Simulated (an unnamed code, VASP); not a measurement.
## Ca2CuO3 in two plane-wave programs

Aim: how closely do two programs agree when they are given the same cell, functional and k mesh? The cell is taken from a series of runs on this material, whose earlier steps may have relaxed or scaled it; both programs get it as it stands.

Program: the unnamed code. Level of theory: plane waves, with VASP 6.6.1 beside it; electric field gradients at PBE, DFT+U. Results are calculated unless marked as measured.

### 1. Starting point

Symmetry: Immm, No. 71, orthorhombic system. Conventional cell: a = 3.259 Å, b = 3.779 Å, c = 12.239 Å, α = 90.00°, β = 90.00°, γ = 90.00°. Cu has 4 O at 1.89 to 1.96 Å nearest. Nearest to Ca lie 7 O at 2.33 to 2.50 Å. O has 2 Cu at 1.89 Å and 4 Ca at 2.45 Å nearest. Nearest to O lie 1 Cu at 1.96 Å and 5 Ca at 2.33 to 2.50 Å. Farther neighbours and most contacts between anions are not listed.

Coordinates:

```cif
data_structure
_symmetry_space_group_name_H-M 'P 1'
_symmetry_Int_Tables_number 1
_cell_length_a 6.6086
_cell_length_b 6.6086
_cell_length_c 6.6086
_cell_angle_alpha 151.450
_cell_angle_beta 146.773
_cell_angle_gamma 44.364
_cell_volume 75.37
loop_
_atom_site_label
_atom_site_type_symbol
_atom_site_fract_x
_atom_site_fract_y
_atom_site_fract_z
_atom_site_occupancy
Cu1 Cu 0.50000 0.00000 0.50000 1
Ca2 Ca 0.15000 0.65000 0.50000 1
Ca3 Ca 0.85000 0.35000 0.50000 1
O4 O 0.00000 0.00000 0.00000 1
O5 O 0.34000 0.84000 0.50000 1
O6 O 0.66000 0.16000 0.50000 1
```

### 2. The unnamed code: electric field gradients, PBE, DFT+U

The unnamed code runs on its default PAW (the set named soft_2) files.

Field gradients test the density near the nuclei, where the PAW reconstruction matters most.

input.yaml

```yaml
crystal:
  lattice:
    - [-1.6295, 1.8895, 6.1195]
    - [1.6295, -1.8895, 6.1195]
    - [1.6295, 1.8895, -6.1195]
  atoms:
    - { symbol: Cu, position: [0.5, 0.0, 0.5], spin: 1.0 }
    - { symbol: Ca, position: [0.15, 0.65, 0.5] }
    - { symbol: Ca, position: [0.85, 0.35, 0.5] }
    - { symbol: O, position: [0.0, 0.0, 0.0] }
    - { symbol: O, position: [0.34, 0.84, 0.5] }
    - { symbol: O, position: [0.66, 0.16, 0.5] }
magnetization:
  spin_polarized: true
kpoints:
  mp_grid: { grid: [7, 7, 7] }
scf:
  lower_state_search: "off"
  occupations: { method: fermi_dirac, width: 0.01 }
hamiltonian:
  xc: pbe
  hubbard: [{ species: Cu, l: d, u_eff: 5 }]
output:
  efg:
    contact_densities: true
    quadrupole_moments_barn: { Cu: -0.22, Ca: -0.0408, O: -0.02558 }
  forces: true
  eigenstates:
    nscf_kmesh: { grid: [7, 7, 7] }
    top_band: c44
    magnetocrystalline_anisotropy:
      directions:
        - [1, 0, 0]
        - [0, 1, 0]
        - [0, 0, 1]
        - [1, 1, 0]
        - [1, 0, 1]
        - [0, 1, 1]
        - [1, 1, 1]
  write_density: true
  write_potential: true
  elf: true
  volumetric_format: npy
```

On the command line:

```sh
dft run input.yaml --threads 2 --pin off --max-ram 5120MiB --backend cpu --events-out ev --progress --plain --runs-dir out
```

Numbers of over 12 decimals in the logs are rounded to 6 here.

Log:

```text
basis.fft_grid_basis auto: the FFT boxes are laid along the combinations [[1, -1, 0], [0, 1, 0], [0, 1, 1]] of the cell's own vectors, 4.990, 6.609 and 3.259 Å long. The dense box has 36×45×24 points. Along the cell's own vectors, as sized, it would have 45×45×45, 2.34 times as many. Of the 8 symmetry operations that the crystal satisfies within crystal.symmetry.tolerance (time reversal apart; of a slab, those that k [...]
Cu: projections on atomic orbitals take those of the free atom [Ne] 3s2 3p6 3d10 4s1, of charge +0.00 (hamiltonian.pseudopotentials.projection_atoms); the dataset's partial waves leave at most 2.0e-6 of an orbital's norm unspanned inside its sphere
Ca: projections on atomic orbitals take those of the free atom [Ne] 3s2 3p6 4s2, of charge +0.00 (hamiltonian.pseudopotentials.projection_atoms); the dataset's partial waves leave at most 2.9e-7 of an orbital's norm unspanned inside its sphere
O: projections on atomic orbitals take those of the free atom [He] 2s2 2p4, of charge +0.00 (hamiltonian.pseudopotentials.projection_atoms); the dataset's partial waves leave at most 1.9e-8 of an orbital's norm unspanned inside its sphere
Engine: dft, aarch64-unknown-linux-gnu
Pseudopotentials: kind: paw
Pseudopotential: Cu, paw, valence charge 19, recommended cutoff 420 eV (normal), Cu.paw
Pseudopotential: Ca, paw, valence charge 10, recommended cutoff 420 eV (normal), Ca.paw
Pseudopotential: O, paw, valence charge 6, recommended cutoff 420 eV (normal), O.paw
Functional definition: PBE
  parameter kappa = 0.804
  parameter beta = 0.066725
  exchange = pbe_x(kappa = kappa, mu = beta*pi^2/3)
  correlation = pbe_c(beta = beta)
Crystal: 6 atoms, lattice volume = 75.366 Å³
Basis set: ecut = 420 eV, 1483 PW (Γ), FFT grids on a1−a2, a2, a2+a3, exchange–correlation on 72×90×48 points (8 copies of the dense FFT grid, shifted against one another)
Bands: 35, of which v1, the nominal top of the filled ones, is band 29 counted from 1 (28 counted from 0)
Symmetry: 8 space group operations
Space group: Immm (ITA 71), of the structure as read, at distance tolerance 4.2e-5 Å
Magnetic group: BNS 71.533 (UNI 631), of the structure as read, at distance tolerance 4.2e-5 Å
k-points: 64 of 343
Non-local potential: Cu, projectors of the file, l = 0: 3, l = 1: 2, l = 2: 3, l = 3: 1
Non-local potential: Ca, projectors of the file, l = 0: 3, l = 1: 2, l = 2: 2
Non-local potential: O, projectors of the file, l = 0: 2, l = 1: 2, l = 2: 1
PAW form: soft (Blöchl's): semilocal exchange-correlation on the pseudo side does not see the compensation charge
PAW one-centre angular grid: Cu, 590 points (default); XC on 64 Gauss nodes
PAW one-centre angular grid: Ca, 110 points (default); XC on 64 Gauss nodes
PAW one-centre angular grid: O, 110 points (default); XC on 64 Gauss nodes
Initial density: superposition of atomic densities (chi_scale 0.1, normalization cell, long waves kept (reshape's long-wave potential 0.05 eV rms))
Starting moments: Σ|m| = 1 μB on 1 of 6 sites
Initial wavefunctions: pseudopotential atomic-orbital guess
Functional: x = pbe(κ = 0.804, μ = 0.219515), c = pbe(β = 0.066725)
SCF iter   1: F=—  HF=-11967.711983 eV  |F-HF|=—  |Δ(HF+E_count)|=         —  Δρ=8.09e-2 (↑8.09e-2 ↓4.92e-2)  dr2=9.98e0  dr2_m=1.22e0  M=0.163 μB ∫|m|=0.297 μB  β_m=0.30  ethr=3.10e-3  ⟨swp⟩=8.6  Hψ=22177  notcnv=0  defer=3
preconditioner: auto → Kerker (q_TF=auto, 2.604 Å⁻¹)  [metal: Δε(μ)=0.018 eV  Ē_g=13.680 eV  σ=0.010 eV  W_gap=0.40  n_scr=24 (ndim 8)  ℏωp=28.7 eV  f_vac=0.000  D(μ)=2.43/eV (n_scr^D=16)]
spin=Collinear: Kerker preconditioning applied to the charge; magnetization (m = ρ↑ − ρ↓) channel mixes plain (no charge-response kernel on spin).
SCF iter   2: F=—  HF=-11966.532149 eV  |F-HF|=—  |Δ(HF+E_count)|=    1.18e0  Δρ=4.68e-2 (↑4.68e-2 ↓3.65e-2)  dr2=3.45e0  dr2_m=7.50e-1  M=0.143 μB ∫|m|=0.222 μB  β_m=0.30  ethr=3.10e-3  ⟨swp⟩=2.9  Hψ=8085  notcnv=0  defer=237
SCF iter   3: F=—  HF=-11965.983558 eV  |F-HF|=—  |Δ(HF+E_count)|=   5.49e-1  Δρ=3.27e-2 (↑3.27e-2 ↓2.25e-2)  dr2=1.39e0  dr2_m=4.03e-1  M=0.143 μB ∫|m|=0.202 μB  β_m=0.30  ethr=3.10e-3  ⟨swp⟩=3.7  Hψ=7745  notcnv=0  defer=237
[...]
SCF iter   6: F=—  HF=-11965.675439 eV  |F-HF|=—  |Δ(HF+E_count)|=   2.32e-2  Δρ=1.12e-2 (↑9.67e-3 ↓1.12e-2)  dr2=2.44e-2  dr2_m=7.24e-2  M=0.143 μB ∫|m|=0.170 μB  β_m=0.30  ethr=1.88e-4  ⟨swp⟩=3.0  Hψ=8858  notcnv=0  defer=233
SCF iter   7: F=—  HF=-11965.674447 eV  |F-HF|=—  |Δ(HF+E_count)|=   9.92e-4  Δρ=8.62e-3 (↑6.97e-3 ↓8.62e-3)  dr2=1.18e-2  dr2_m=4.03e-2  M=0.143 μB ∫|m|=0.166 μB  β_m=0.30  ethr=4.28e-5  ⟨swp⟩=3.2  Hψ=6410  notcnv=0  defer=233
SCF iter   8: F=—  HF=-11965.677158 eV  |F-HF|=—  |Δ(HF+E_count)|=   2.71e-3  Δρ=7.36e-3 (↑7.36e-3 ↓3.95e-3)  dr2=8.04e-3  dr2_m=2.13e-2  M=0.143 μB ∫|m|=0.165 μB  β_m=0.30  ethr=2.07e-5  ⟨swp⟩=3.1  Hψ=8458  notcnv=0  defer=231
Mixer restart at iter 8: flushing history
spin-set hold released at iteration 8 (site moments contracting): the magnetisation degrees of freedom join the quasi-Newton model from the next iteration; the mixer history was flushed
[...]
SCF iter  15: F=—  HF=-11965.680837 eV  |F-HF|=—  |Δ(HF+E_count)|=   2.29e-7  Δρ=3.68e-5 (↑2.78e-5 ↓3.68e-5)  dr2=6.12e-6  dr2_m=4.70e-8  M=0.143 μB ∫|m|=0.157 μB  β_m=0.79  ethr=3.02e-8  ⟨swp⟩=2.5  Hψ=7028  notcnv=0  defer=230
SCF iter  16: F=—  HF=-11965.680836 eV  |F-HF|=—  |Δ(HF+E_count)|=   1.08e-6  Δρ=1.58e-5 (↑1.49e-5 ↓1.58e-5)  dr2=6.80e-7  dr2_m=2.47e-8  M=0.143 μB ∫|m|=0.157 μB  β_m=0.71  ethr=1.07e-8  ⟨swp⟩=2.0  Hψ=5523  notcnv=0  defer=230
iter 17 did not close the SCF: its close was put off for a magnetic moment that had not settled (scf_convergence_deferred on its scf_iter line)
SCF iter  17: F=-11965.680836 eV  HF=-11965.680836 eV  |F-HF|=3.06e-8  |Δ(HF+E_count)|=   1.64e-7  Δρ=5.01e-6 (↑5.01e-6 ↓4.46e-6)  dr2=7.69e-8  dr2_m=9.47e-9  M=0.143 μB ∫|m|=0.157 μB  β_m=0.86  ethr=1.75e-10  ⟨swp⟩=13.3  Hψ=33593  notcnv=0
iter 18 did not close the SCF: its close was put off for a magnetic moment that had not settled (scf_convergence_deferred on its scf_iter line)
SCF iter  18: F=-11965.680836 eV  HF=-11965.680836 eV  |F-HF|=6.44e-9  |Δ(HF+E_count)|=   9.66e-9  Δρ=2.26e-6 (↑1.48e-6 ↓2.26e-6)  dr2=1.51e-8  dr2_m=5.01e-10  M=0.143 μB ∫|m|=0.157 μB  β_m=0.93  ethr=1.35e-10  ⟨swp⟩=5.0  Hψ=24248  notcnv=0
iter 19 did not close the SCF: its close was put off for a magnetic moment that had not settled (scf_convergence_deferred on its scf_iter line)
SCF iter  19: F=-11965.680836 eV  HF=-11965.680836 eV  |F-HF|=6.55e-11  |Δ(HF+E_count)|=   1.36e-9  Δρ=9.88e-7 (↑5.64e-7 ↓9.88e-7)  dr2=1.53e-9  dr2_m=1.06e-10  M=0.143 μB ∫|m|=0.157 μB  β_m=0.96  ethr=2.64e-11  ⟨swp⟩=5.0  Hψ=23390  notcnv=0
SCF iter  20: F=-11965.680836 eV  HF=-11965.680836 eV  |F-HF|=1.09e-11  |Δ(HF+E_count)|=  3.57e-10  Δρ=1.71e-7 (↑1.71e-7 ↓1.18e-7)  dr2=7.12e-11  dr2_m=4.90e-12  M=0.143 μB ∫|m|=0.157 μB  ethr=2.68e-12  ⟨swp⟩=4.0  Hψ=21819  notcnv=0
SCF 1 converged in 20 iterations: F = -11965.680836 eV  dr2 = 7.12e-11
  greatest PAW one-centre occupation: 1.000 electrons in one spin orbital (limit 2), on the Cu atom at site 0 (counted from 0), in its partial waves of l = 0
NSCF: frozen V_eff on 64 k-points
Magnetocrystalline anisotropy: 0 of 64 k-points coupled
Magnetocrystalline anisotropy: 64 of 64 k-points coupled
SCF converged after 20 iterations
Magnetization: 0.1427 μB (28.5714 up, 28.4286 down)
Absolute magnetization: 0.1555 μB (∫|ρ↑−ρ↓|, with the PAW one-centre terms)
Spin contamination: 0.0011 ħ² per cell (⟨S²⟩ above its minimum at these occupations)
Per-site moments (μB) at R_I (Å): [(0.087581, 0.779419), (0.00052411, 0.959232), (0.00052411, 0.959232), (0.021601, 0.779419), (0.013648, 0.807774), (0.013648, 0.807774)]
Free energy (F): -11965.680836 eV
Harris-Foulkes:  -11965.680836 eV  (|F-HF|=1.09e-11)
Internal energy: -11965.680346 eV  (E = F + TS)
E sigma→0 (E₀):  -11965.680591 eV
Entropy (-TS):   -0.000490 eV (-0.082 meV/atom)
Fermi energy:    10.181466 eV
--- Per-component energies (eV) ---
  E_band       = -671.613077
  E_kinetic    = 1384.723092
  E_local      = -7809.786681  (includes V_loc(G=0)·N_el)
  E_nonlocal   = 664.141702
  E_hartree    = 3272.195641
  E_xc         = -588.739161
  E_vxc        = -744.910855  (∫ρ·V_xc dr)
  E_hubbard    = 0.996769  (on-site DFT+U / exact-exchange correction)
  E_vhub       = -21.797758  (the Hubbard potential's part of the band-sum identity)
  E_paw        = -3854.032819  (= ΣΔE_a)
  E_vpaw       = -688.381298  (= ΣTr[D̂ρ^β])
  E_aug_tail   = 0.007547  (compensation charges beyond the density's cutoff)
  E_ewald      = -5035.186435
  E_smearing   = -0.000490  (= −TS)
  E_closure    = 0.000000  (closes the sum)
  Σ components = -11965.680836   (vs F -11965.680836, Δ=0.00e0)
--- Forces (eV/Å), atoms counted from 1 ---
  atom   1  Cu     0.00000000     0.00000000    -0.00000000
  atom   2  Ca    -0.00000000     0.00000000    -0.17002554
  atom   3  Ca     0.00000000     0.00000000     0.17002554
  atom   4  O      0.00000000     0.00000000     0.00000000
  atom   5  O     -0.00000000     0.00000000    -0.39303196
  atom   6  O      0.00000000     0.00000000     0.39303196
  max |Σ_I F_I| component: 1.30e-28 eV/Å
--- PAW observables at the nuclei: V_zz in 10²¹ V/m², potentials from the cell's mean, atoms counted from 1 ---
  atom   1  Cu V_zz =    +3.824058   η = 0.2129   by run symmetry: allowed   C_q = -20.3424 MHz
            electrostatic potential = -3756.251075 V   contact ρ = 147553.728931 e/Å³   contact ρ_s (e/Å³): all electrons -0.231311, valence +0.057743
  atom   2  Ca V_zz =    -0.564411   η = 0.2049   by run symmetry: allowed   C_q = +0.5568 MHz
            electrostatic potential = -2217.571078 V   contact ρ = 41253.285935 e/Å³   contact ρ_s (e/Å³): all electrons +0.024932, valence +0.025541
  atom   3  Ca V_zz =    -0.564411   η = 0.2049   by run symmetry: allowed   C_q = +0.5568 MHz
            electrostatic potential = -2217.571078 V   contact ρ = 41253.285935 e/Å³   contact ρ_s (e/Å³): all electrons +0.024932, valence +0.025541
  atom   4  O  V_zz =   +12.524980   η = 0.3947   by run symmetry: allowed   C_q = -7.7470 MHz
            electrostatic potential = -624.575022 V   contact ρ = 2157.703891 e/Å³   contact ρ_s (e/Å³): all electrons +0.086229, valence +0.121792
  atom   5  O  V_zz =    +6.770007   η = 0.1150   by run symmetry: allowed   C_q = -4.1874 MHz
            electrostatic potential = -624.946728 V   contact ρ = 2157.309230 e/Å³   contact ρ_s (e/Å³): all electrons +0.105886, valence +0.125396
  atom   6  O  V_zz =    +6.770007   η = 0.1150   by run symmetry: allowed   C_q = -4.1874 MHz
            electrostatic potential = -624.946728 V   contact ρ = 2157.309230 e/Å³   contact ρ_s (e/Å³): all electrons +0.105886, valence +0.125396
--- Band table (eV; the first three rows and the last of 128) ---
  k-point 0 ↑: bands = [... 25 lower, 8.2008, 8.3775, 8.4908, 8.5238, 12.2115, 13.4350, 13.8436, 15.3376, ... 2 higher]
  k-point 1 ↑: bands = [... 25 lower, 8.1422, 8.2159, 8.2253, 9.0625, 12.9249, 14.0988, 14.6027, 15.3647, ... 2 higher]
  k-point 2 ↑: bands = [... 25 lower, 7.8222, 7.9661, 8.2549, 10.0722, 13.3603, 14.8014, 15.4256, 15.9025, ... 2 higher]
  k-point 63 ↓: bands = [... 25 lower, 7.8085, 8.3328, 8.4529, 8.8811, 13.1051, 14.3595, 14.9589, 15.0621, ... 2 higher]
Occupation matrices written to <dir>
```

The job ended after 74 s (2 threads of Arm Neoverse V2, shared host; peak memory 0.77 GiB).

(Continued in part 2 of 2.)

[Lines on the potential files, build, host, timing and source positions are cut from VASP's logs without a mark.]

[Logs are printed without paths, hosts, clocks, repeated set-up lines and the standing remarks that a program may print on its own settings, such as how far it seeks lower states.]

[Hosts, paths, dates, database ids (printed as entryN), source tags and the programs' standing remarks are cut or masked in the printed files.]
